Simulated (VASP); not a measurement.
## A VASP 6.6.1 single-point calculation on ScF3

INCAR

```
ISMEAR = -1
IBRION = -1
ISIF = 2
NELM = 95
EDIFF = 1E-7
LCHARG = .FALSE.
NBANDS = 24
LREAL = .FALSE.
LASPH = .TRUE.
NSW = 0
SIGMA = 0.02
PREC = Accurate
LWAVE = .FALSE.
GGA = PE
ENCUT = 520
```

KPOINTS

```
KPOINTS created by Atomic Simulation Environment
0
Monkhorst-Pack
6 6 6
0 0 0
```

POSCAR

```
Sc F
 1.0000000000000000
     4.0297560032966935   -0.0000000000000000   -0.0000000000000000
    -0.0000000000000000    4.0297560032966935   -0.0000000000000000
    -0.0000000000000000   -0.0000000000000000    4.0297560032966935
 Sc  F
   1   3
Cartesian
 -0.0000000000000000 -0.0000000000000000 -0.0000000000000000
  2.0148780016483467 -0.0000000000000000 -0.0000000000000000
 -0.0000000000000000  2.0148780016483467 -0.0000000000000000
 -0.0000000000000000 -0.0000000000000000  2.0148780016483467
```

The recommended PBE PAW datasets give the neutral cell 32 valence electrons.

Command

```
mpirun -np 1 vasp_std
```

Problem. How does this run end, and what does it give?

Solution. It converged. Results: gap between bands v and c on the k mesh 6.40 eV; least direct gap on the k mesh 6.89 eV; pressure 2.9 GPa. Band v is the last that the valence electrons fill when counted band by band, and c is the next.

OSZICAR

```
N       E                     dE             d eps       ncg     rms          rms(c)
DAV:   1     0.398246691615E+03    0.39825E+03   -0.15232E+04   480   0.136E+03
DAV:   2    -0.608897116541E+00   -0.39886E+03   -0.37951E+03   640   0.420E+02
DAV:   3    -0.314466124418E+02   -0.30838E+02   -0.30598E+02   656   0.141E+02
DAV:   4    -0.322116815550E+02   -0.76507E+00   -0.76458E+00   544   0.221E+01
DAV:   5    -0.322385007725E+02   -0.26819E-01   -0.26815E-01   704   0.402E+00    0.161E+01
DAV:   6    -0.276013641753E+02    0.46371E+01   -0.13076E+01   696   0.474E+01    0.691E+00
DAV:   7    -0.275573662271E+02    0.43998E-01   -0.86945E-01   592   0.708E+00    0.402E+00
DAV:   8    -0.275372813795E+02    0.20085E-01   -0.27464E-01   664   0.517E+00    0.806E-01
DAV:   9    -0.275506187484E+02   -0.13337E-01   -0.25861E-01   672   0.363E+00    0.132E+00
DAV:  10    -0.275283377764E+02    0.22281E-01   -0.98246E-02   672   0.285E+00    0.161E-01
DAV:  11    -0.275284860112E+02   -0.14823E-03   -0.29396E-03   648   0.863E-01    0.110E-01
DAV:  12    -0.275282977876E+02    0.18822E-03   -0.31504E-04   600   0.327E-01    0.545E-03
DAV:  13    -0.275283053712E+02   -0.75836E-05   -0.52038E-05   720   0.609E-02    0.165E-02
DAV:  14    -0.275283017818E+02    0.35894E-05   -0.20879E-05   632   0.487E-02    0.266E-03
DAV:  15    -0.275283020483E+02   -0.26657E-06   -0.89469E-07   672   0.130E-02    0.936E-04
DAV:  16    -0.275283020366E+02    0.11727E-07   -0.24339E-08   416   0.237E-03
   1 F= -.27528302E+02 E0= -.27528302E+02  d E =-.224312E-12
```

The shifted mesh misses Γ, so a band edge there is missed.

On sound settings PBE gives a gap of 6.25 eV on its mesh and a pressure of 2.9 GPa for the intended cell.

The VASP run behind this (4 atoms in its input) took 18 s of wall time on one MPI rank of Intel Xeon Platinum 8488C. The host was shared with other jobs.
